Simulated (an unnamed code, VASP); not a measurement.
# NaF (Villiaumite) in two plane-wave programs

Wanted: the spread between two codes on one cell, functional and k mesh. The cell is taken from a series of runs on this material, whose earlier steps may have relaxed, scaled, displaced or heated it; both programs get it as it stands.

Method: plane waves, with VASP 6.6.1 beside it; PBE0, in the unnamed code.

### 1. The structure

The structure is cubic, space group Fm-3m (No. 225). Conventional cell: a = 4.634 Å, b = 4.634 Å, c = 4.634 Å, α = 90.00°, β = 90.00°, γ = 90.00°. Nearest to Na lie 6 F at 2.32 Å. Nearest to F lie 6 Na at 2.32 Å. Farther neighbours and most contacts between anions are not listed.

Coordinates:

```cif
data_structure
_symmetry_space_group_name_H-M 'P 1'
_symmetry_Int_Tables_number 1
_cell_length_a 3.2767
_cell_length_b 3.2767
_cell_length_c 3.2767
_cell_angle_alpha 60.000
_cell_angle_beta 60.000
_cell_angle_gamma 60.000
_cell_volume 24.88
loop_
_atom_site_label
_atom_site_type_symbol
_atom_site_fract_x
_atom_site_fract_y
_atom_site_fract_z
_atom_site_occupancy
Na1 Na 0.00000 0.00000 0.00000 1
F2 F 0.50000 0.50000 0.50000 1
```

### 2. VASP: single point, PBE0

With cell and atoms fixed, the geometry can't cause a difference; cores, projectors, grids and the points listed under the comparison can.

Lines of VASP's logs that name or quote its potential files are left out.

The run reads the wave functions of an earlier VASP run, which isn't shown here.

The input, INCAR:

```
SYSTEM = NaF
PREC = Accurate
ENCUT = 520
EDIFF = 1E-06
NELM = 100
ISMEAR = 0
SIGMA = 0.02
LREAL = .FALSE.
ALGO = Normal
LHFCALC = .TRUE.
AEXX = 0.25
GGA = PE
LASPH = .TRUE.
NBANDS = 13
PRECFOCK = Fast
LORBIT = 11
LWAVE = .FALSE.
LCHARG = .FALSE.
KPAR = 8
ISIF = 2
```

The input, POSCAR:

```
NaF
1.0
    0.0000000000      2.3170000000      2.3170000000
    2.3170000000      0.0000000000      2.3170000000
    2.3170000000      2.3170000000      0.0000000000
Na F
1 1
Direct
    0.0000000000      0.0000000000      0.0000000000
    0.5000000000      0.5000000000      0.5000000000
```

The input, KPOINTS:

```
Automatic mesh
0
Gamma
6 6 6
0 0 0
```

The projector-augmented-wave data sets are Na_pv and F (PBE family, release 64).

The run is started by

```sh
> mpirun -np 8 vasp_std
```

Numbers of over 12 decimals in the logs are rounded to 6 here.

Output:

```text
[banner, memory and clock lines left out]
running    8 mpi-ranks, on    1 nodes
 distrk:  each k-point on    1 cores,    8 groups
 distr:  one band on    1 cores,    1 groups

 POSCAR found type information on POSCAR NaF
 POSCAR found :  2 types and       2 ions
|                                                                             |
|           W    W    AA    RRRRR   N    N  II  N    N   GGGG   !!!           |
|           W    W   A  A   R    R  NN   N  II  NN   N  G    G  !!!           |
|           W    W  A    A  R    R  N N  N  II  N N  N  G       !!!           |
|           W WW W  AAAAAA  RRRRR   N  N N  II  N  N N  G  GGG   !            |
|           WW  WW  A    A  R   R   N   NN  II  N   NN  G    G                |
|           W    W  A    A  R    R  N    N  II  N    N   GGGG   !!!           |
|                                                                             |
|     For optimal performance we recommend to set                             |
|       NCORE = 2 up to number-of-cores-per-socket                            |
|     NCORE specifies how many cores store one orbital (NPAR=cpu/NCORE).      |
|     This setting can greatly improve the performance of VASP for DFT.       |
|     The default, NCORE=1 might be grossly inefficient on modern             |
|     multi-core architectures or massively parallel machines. Do your        |
|     Unfortunately you need to use the default for GW and RPA                |
|     calculations (for HF NCORE is supported but not extensively tested      |
|     yet).                                                                   |
|                                                                             |

 LDA part: xc-table for (Slater+PW92), standard interpolation
 found WAVECAR, reading the header
 POSCAR, INCAR and KPOINTS ok, starting setup
 FFT: planning ... GRIDC
 FFT: planning ... GRID_SOFT
 FFT: planning ... GRID
 reading WAVECAR
 the WAVECAR file was read successfully
 initial charge from wavefunction
 entering main loop
       N       E                     dE             d eps       ncg     rms          rms(c)
DAV:   1    -0.108410101886E+02   -0.10841E+02   -0.24846E-01   416   0.489E+00    0.370E-01
DAV:   2    -0.108406362166E+02    0.37397E-03   -0.86485E-03   441   0.134E+00    0.203E-01
DAV:   3    -0.108398983239E+02    0.73789E-03   -0.29881E-03   486   0.593E-01    0.143E-01
DAV:   4    -0.108398231471E+02    0.75177E-04   -0.17140E-04   484   0.202E-01    0.909E-02
DAV:   5    -0.108397674694E+02    0.55678E-04   -0.48838E-05   426   0.119E-01    0.470E-02
DAV:   6    -0.108397555449E+02    0.11925E-04   -0.11920E-05   426   0.453E-02    0.255E-02
DAV:   7    -0.108397518724E+02    0.36725E-05   -0.23376E-06   426   0.315E-02    0.152E-02
DAV:   8    -0.108397511298E+02    0.74262E-06   -0.12047E-06   426   0.209E-02
   1 F= -.10839751E+02 E0= -.10839751E+02  d E =-.193875E-55
```

From OUTCAR (step 2):

```text
ion  position               nearest neighbor table
   1  0.000  0.000  0.000-   2 2.32   2 2.32   2 2.32   2 2.32   2 2.32   2 2.32
   2  0.500  0.500  0.500-   1 2.32   1 2.32   1 2.32   1 2.32   1 2.32   1 2.32

  LATTYP: Found a face centered cubic cell.
 ALAT       =     4.6340000000

 Subroutine GETGRP returns: Found 48 space group operations
 (whereof 48 operations were pure point group operations)

The static configuration has the point symmetry O_h .

 Found     16 irreducible k-points:

   k-points           NKPTS =     16   k-points in BZ     NKDIM =    216   number of bands    NBANDS=     13

   dimension x,y,z NGX =    24 NGY =   24 NGZ =   24
   dimension x,y,z NGXF=    48 NGYF=   48 NGZF=   48

   ENCUT  =  520.0 eV  38.22 Ry    6.18 a.u.   6.09  6.09  6.09*2*pi/ulx,y,z

   NELECT =      14.0000    total number of electrons

 k-points in reciprocal lattice and weights: Automatic mesh
   0.00000000  0.00000000  0.00000000       0.005
   0.16666667  0.00000000  0.00000000       0.037
   0.33333333  0.00000000  0.00000000       0.037
   0.50000000  0.00000000  0.00000000       0.019
   0.16666667  0.16666667  0.00000000       0.028
   0.33333333  0.16666667  0.00000000       0.111
   0.50000000  0.16666667  0.00000000       0.111
  -0.33333333  0.16666667  0.00000000       0.111
  -0.16666667  0.16666667  0.00000000       0.056
[...]
-0.33333333  0.33333333  0.16666667       0.111
  -0.33333333  0.50000000  0.16666667       0.056

  exchange ACFDT corr.  =         0.00000000  see jH, gK, PRB 81, 115126

 average (electrostatic) potential at core
       1 -40.3035       2 -69.7922

 E-fermi :  -3.9649

 k-point     1 :       0.0000    0.0000    0.0000
  band No.  band energies     occupation
    ...
      3     -24.5535      2.00000
      4     -24.5535      2.00000
      5      -4.1836      2.00000
      6      -4.1836      2.00000
      7      -4.1835      2.00000
      8       5.0422      0.00000
      9      17.9643      0.00000
     10      17.9643      0.00000
     11      17.9643      0.00000
     12      20.5362      0.00000
    ...

 k-point     2 :       0.1667    0.0000    0.0000
  band No.  band energies     occupation
    ...
      3     -24.5562      2.00000
      4     -24.2717      2.00000
      5      -4.6653      2.00000
      6      -4.2528      2.00000
      7      -4.2527      2.00000
      8       5.9823      0.00000
      9      15.3918      0.00000
     10      18.3885      0.00000
     11      18.3885      0.00000
     12      22.3492      0.00000
    ...

 k-point     3 :       0.3333    0.0000    0.0000
  band No.  band energies     occupation
    ...
      3     -24.5615      2.00000
      4     -23.9485      2.00000
      5      -5.4694      2.00000
      6      -4.3884      2.00000
      7      -4.3883      2.00000
      8       8.0279      0.00000
      9      12.8951      0.00000
     10      19.0473      0.00000
     11      19.0473      0.00000
     12      21.8852      0.00000
    ...

  Total        0.0213512      0.0213512      0.0213512      0.0000000      0.0000000     -0.0000000
  in kB        1.3750692      1.3750692      1.3750692      0.0000000      0.0000000     -0.0000000
  external PRESSURE =       1.3750692 kB  Pullay stress =       0.0000000 kB

  energy-cutoff  :      520.00
  volume of cell :       24.88
      direct lattice vectors                 reciprocal lattice vectors
     0.000000000  2.317000000  2.317000000    -0.215796288  0.215796288  0.215796288
     2.317000000  0.000000000  2.317000000     0.215796288 -0.215796288  0.215796288
     2.317000000  2.317000000  0.000000000     0.215796288  0.215796288 -0.215796288

 POSITION                                       TOTAL-FORCE (eV/Angst)
 -----------------------------------------------------------------------------------
      0.00000      0.00000      0.00000        -0.000000      0.000000     -0.000000
      2.31700      2.31700      2.31700         0.000000     -0.000000      0.000000
 -----------------------------------------------------------------------------------
    total drift:                               -0.000000     -0.000000     -0.000000

  FREE ENERGIE OF THE ION-ELECTRON SYSTEM (eV)
  ---------------------------------------------------
  free  energy   TOTEN  =       -10.8397511298 eV

  energy  without entropy=      -10.8397511298  energy(sigma->0) =      -10.83975113

 total charge
# of ion       s       p       d       tot
------------------------------------------
    1        0.045   5.998   0.000   6.043
    2        1.737   4.414   0.000   6.151
--------------------------------------------------
tot          1.782  10.412   0.000  12.194

[... 3 further parts left out ...]
```

The run ends at a pressure of 0.14 GPa.

### 3. The unnamed code: single point, PBE0

The unnamed code runs on its default PAW (the set named soft_2) files.

The same cell, functional, mesh and smearing now go to the unnamed code, which takes its cutoff from its data sets.

The input, input.yaml:

```yaml
crystal:
  lattice:
    - [0.0, 2.317, 2.317]
    - [2.317, 0.0, 2.317]
    - [2.317, 2.317, 0.0]
  atoms:
    - { symbol: Na, position: [0.0, 0.0, 0.0] }
    - { symbol: F, position: [0.5, 0.5, 0.5] }
kpoints:
  mp_grid: { grid: [6, 6, 6] }
  band_path:
    path:
      - [0.0, 0.0, 0.0]
      - [0.5, 0.0, 0.5]
      - [0.625, 0.25, 0.625]
      - [0.375, 0.375, 0.75]
      - [0.5, 0.5, 0.5]
      - [0.5, 0.25, 0.75]
    npoints: 1
hamiltonian:
  xc: pbe0
scf:
  occupations: { method: gaussian, width: 0.02 }
  n_extra_bands: 5
output:
  eigenvalues: true
  populations: true
```

The run is started by

```sh
> dft run input.yaml --threads 8 --pin off --max-ram 16384MiB --backend cpu --events-out ev --progress --plain --runs-dir out
```

Output:

```text
scf.n_extra_bands = 5 over 8 filled bands (N_el = 16.0): the run solves 13 bands
Engine: dft, aarch64-unknown-linux-gnu
Pseudopotentials: kind: paw
Pseudopotential: Na, paw, valence charge 9, recommended cutoff 420 eV (normal), Na.paw
Pseudopotential: F, paw, valence charge 7, recommended cutoff 420 eV (normal), F.paw
Functional definition: PBE0
  parameter a = 0.25
  parameter kappa = 0.804
  parameter beta = 0.066725
  exchange = (1 - a)*pbe_x(kappa = kappa, mu = beta*pi^2/3) + a*exact_x
  correlation = pbe_c(beta = beta)
Crystal: 2 atoms, lattice volume = 24.878 Å³
Basis set: ecut = 420 eV, 531 PW (Γ)
Bands: 13, of which v1, the nominal top of the filled ones, is band 8 counted from 1 (7 counted from 0)
Symmetry: 48 space group operations
Space group: Fm-3m (ITA 225), of the structure as read, at distance tolerance 2.9e-5 Å
k-points: 16 of 216
Non-local potential: Na, projectors of the file, l = 0: 3, l = 1: 2, l = 2: 1
Non-local potential: F, projectors of the file, l = 0: 2, l = 1: 2, l = 2: 1
PAW form: soft (Blöchl's): semilocal exchange-correlation on the pseudo side does not see the compensation charge
PAW frozen core: Na, regenerated for the run's functional, and the local potential with it (the file was generated under x = pbe(κ = 0.804, μ = 0.219515), c = pbe(β = 0.066725))
PAW frozen core: F, regenerated for the run's functional, and the local potential with it (the file was generated under x = pbe(κ = 0.804, μ = 0.219515), c = pbe(β = 0.066725))
PAW one-centre angular grid: Na, 110 points (default); XC on 64 Gauss nodes
PAW one-centre angular grid: F, 110 points (default); XC on 64 Gauss nodes
Initial density: superposition of atomic densities (neutral atoms: chi_scale 0, normalization atom), corrected by the library's trained network
Initial wavefunctions: pseudopotential atomic-orbital guess
Functional: x = pbe(κ = 0.804, μ = 0.219515), c = pbe(β = 0.066725), warm-up for x = 0.75 pbe(κ = 0.804, μ = 0.219515) + 0.25 exact, c = pbe(β = 0.066725)
SCF iter   1: F=—  HF=-2297.423851 eV  |F-HF|=—  |Δ(HF+E_count)|=         —  Δρ=5.10e-4  dr2=2.07e-5  ethr=1.77e-3  ⟨swp⟩=2.1  Hψ=1374  notcnv=0
preconditioner: auto → none  [insulator: Δε(μ)=6.308 eV  Ē_g=27.606 eV  σ=0.020 eV  W_gap=1.00  n_scr=8 (ndim 8)  ℏωp=27.9 eV  f_vac=0.108  D(μ)=0.00/eV (n_scr^D=0)]
SCF iter   2: F=-2297.423979 eV  HF=-2297.423948 eV  |F-HF|=3.13e-5  |Δ(HF+E_count)|=   9.70e-5  Δρ=2.25e-4  dr2=5.78e-6  ethr=1.30e-7  ⟨swp⟩=3.1  Hψ=474  notcnv=0
SCF 1 stopped early in 2 iterations: F = -2297.423979 eV  dr2 = 5.78e-6
  greatest PAW one-centre occupation: 0.999 electrons in one spin orbital (limit 2), on the Na atom at site 0 (counted from 0), in its partial waves of l = 0
Initial density: handed on by an earlier stage of this run
Initial wavefunctions: those handed on with the density
Functional: x = 0.75 pbe(κ = 0.804, μ = 0.219515) + 0.25 exact, c = pbe(β = 0.066725)
Frozen-core exchange: fock
SCF iter   1: F=—  HF=-2297.691883 eV  |F-HF|=—  |Δ(HF+E_count)|=         —  Δρ=8.71e-3  dr2=1.70e-2  ethr=3.61e-7  ⟨swp⟩=5.8  Hψ=939  notcnv=0
preconditioner: auto → none  [insulator: Δε(μ)=9.335 eV  Ē_g=31.699 eV  σ=0.020 eV  W_gap=1.00  n_scr=8 (ndim 8)  ℏωp=27.9 eV  f_vac=0.108  D(μ)=0.00/eV (n_scr^D=0)]
SCF iter   2: F=—  HF=-2297.686080 eV  |F-HF|=—  |Δ(HF+E_count)|=   5.80e-3  Δρ=4.79e-3  dr2=2.03e-3  ethr=3.61e-7  ⟨swp⟩=4.1  Hψ=731  notcnv=0
SCF iter   3: F=—  HF=-2297.689348 eV  |F-HF|=—  |Δ(HF+E_count)|=   3.27e-3  Δρ=1.90e-3  dr2=7.84e-4  ethr=3.61e-7  ⟨swp⟩=3.9  Hψ=555  notcnv=0
SCF iter   4: F=—  HF=-2297.689102 eV  |F-HF|=—  |Δ(HF+E_count)|=   2.46e-4  Δρ=5.44e-4  dr2=6.73e-5  ethr=3.61e-7  ⟨swp⟩=3.2  Hψ=495  notcnv=0
SCF iter   5: F=—  HF=-2297.689184 eV  |F-HF|=—  |Δ(HF+E_count)|=   8.16e-5  Δρ=3.51e-4  dr2=2.63e-5  ethr=2.85e-7  ⟨swp⟩=2.8  Hψ=370  notcnv=0
iter 6 solved again at ethr=2.36e-9 eV; its pass at ethr=1.37e-7 eV (dr2=3.77e-7 eV) is discarded
SCF iter   6: F=-2297.689177 eV  HF=-2297.689177 eV  |F-HF|=2.71e-7  |Δ(HF+E_count)|=   6.90e-6  Δρ=5.48e-5  dr2=4.25e-7  ethr=2.36e-9  ⟨swp⟩=2.4  Hψ=796  notcnv=0
SCF 2 stopped early in 6 iterations: F = -2297.689177 eV  dr2 = 4.25e-7
hybrid outer 1: dexx = +4.262e-3 eV, tail = 1.23e-5 eV
Frozen-core exchange: fock
SCF iter   1: F=—  HF=-2297.689281 eV  |F-HF|=—  |Δ(HF+E_count)|=         —  Δρ=8.01e-5  dr2=1.22e-6  ethr=3.86e-7  ⟨swp⟩=2.8  Hψ=440  notcnv=0
preconditioner: auto → none  [insulator: Δε(μ)=9.250 eV  Ē_g=31.599 eV  σ=0.020 eV  W_gap=1.00  n_scr=8 (ndim 8)  ℏωp=27.9 eV  f_vac=0.142  D(μ)=0.00/eV (n_scr^D=0)]
iter 2 solved again at ethr=1.12e-10 eV; its pass at ethr=6.73e-9 eV (dr2=1.80e-8 eV) is discarded
SCF iter   2: F=-2297.689280 eV  HF=-2297.689280 eV  |F-HF|=1.06e-8  |Δ(HF+E_count)|=   4.47e-7  Δρ=1.76e-5  dr2=5.22e-8  ethr=1.12e-10  ⟨swp⟩=2.6  Hψ=865  notcnv=0
SCF 3 converged in 2 iterations: F = -2297.689280 eV  dr2 = 5.22e-8
hybrid outer 2: dexx = +2.221e-7 eV, tail = 1.18e-7 eV, Δε = 1.99e-3 eV (about 2.48e-4 eV left of the loop's levels)
NSCF: frozen V_eff on 6 k-points
hybrid SCF converged: 2 outer / 8 inner (+2 warm-up), last move |dexx| = 2.22e-7 eV, tail = 1.18e-7 eV
Stability not checked: this state was not tested for a lower state beside it, because the functional holds exact exchange (a hybrid, or Hartree-Fock), whose exchange loop this test does not read (fock_operator; see scf.lower_state_search)
Free energy (F): -2297.689280 eV
Frozen-core exchange: fock
Harris-Foulkes:  -2297.689280 eV  (|F-HF|=1.06e-8)
Internal energy: -2297.689280 eV  (E = F + TS)
E sigma→0 (E₀):  -2297.689280 eV
Fermi energy:    3.543153 eV
--- Per-component energies (eV) ---
  E_band       = -284.674524
  E_kinetic    = 331.487203
  E_local      = -1696.289221  (includes V_loc(G=0)·N_el)
  E_nonlocal   = 187.570021
  E_hartree    = 603.480614
  E_xc         = -92.695148
  E_vxc        = -118.893711  (∫ρ·V_xc dr)
  E_exx        = -76.580712  (= α·E_x^exact, valence–valence)
  E_paw        = -415.218154  (= ΣΔE_a)
  E_vpaw       = -42.350174  (= ΣTr[D̂ρ^β])
  E_aug_tail   = 0.002003  (compensation charges beyond the density's cutoff)
  E_ewald      = -1139.384243
  E_core_change = -0.061644  (= ΣΔE_core)
  E_smearing   = -0.000000  (= −TS)
  E_closure    = -0.000000  (closes the sum)
  Σ components = -2297.689280   (vs F -2297.689280, Δ=0.00e0)
--- Band table (eV; the first three rows and the last of 16) ---
  k-point 0: bands = [... 4 lower, -21.3807, -1.0817, -1.0817, -1.0817, 8.1678, 21.0131, 21.0131, 21.0131, ... 1 higher]
  k-point 1: bands = [... 4 lower, -21.1187, -1.5611, -1.1509, -1.1509, 9.1064, 18.4713, 21.4438, 21.4438, ... 1 higher]
  k-point 2: bands = [... 4 lower, -20.8045, -2.3624, -1.2872, -1.2872, 11.1482, 15.9939, 22.1336, 22.1336, ... 1 higher]
  k-point 15: bands = [... 4 lower, -21.0614, -2.2102, -1.7638, -1.6394, 15.1839, 15.2130, 16.7601, 19.9703, ... 1 higher]
--- Löwdin populations: 2 sites ---
  site symbol       q [e]
     0     Na      8.1862
     1      F      7.7720
  spilling = 0.002612 (of n_electrons = 16.000000)
```

The job ended after 4.3 s (8 threads of Arm Neoverse V1, shared host; peak memory 0.66 GiB).

### 4. Side by side

Known differences besides the potentials themselves: exact exchange at q = 0 is treated differently, which shows on coarse meshes; VASP keeps PBE cores, the unnamed code makes them for the functional; the data sets hold 16 valence electrons in the unnamed code (on its default PAW (the set named soft_2) files) and 14 in VASP; the cutoff is 420 eV in the unnamed code and 520 eV in VASP; VASP takes a coarser grid for exact exchange (PRECFOCK = Fast). Total energies have different zeros and are not compared.

Compared:

```csv
quantity,unnamed code,VASP,difference
gap on the k mesh (eV),9.249,9.226,+0.024
```

A gap on the mesh is an upper bound, since the band edges may lie between its points.

### 5. Results

| Item | Value |
| --- | --- |
| difference in gap on the k mesh (single point, PBE0) | 0.024 eV |

In words: The difference in gap on the k mesh is 0.024 eV (single point, PBE0), within the 0.08 eV picked in this series as the mark of a large difference. The data sets hold unlike numbers of valence electrons (16 in the unnamed code and 14 in VASP), so part of the differences may come from the potentials. How closely two codes agree says nothing of how well the functional describes the real material.

[Lines on the potential files, build, host, timing and source positions are cut from VASP's logs without a mark.]

[Logs are printed without paths, hosts, clocks, repeated set-up lines and the standing remarks that a program may print on its own settings, such as how far it seeks lower states.]

[Hosts, paths, dates, database ids (printed as entryN), source tags and the programs' standing remarks are cut or masked in the printed files.]

[VASP runs that did not converge can be left out without a line of their own.]
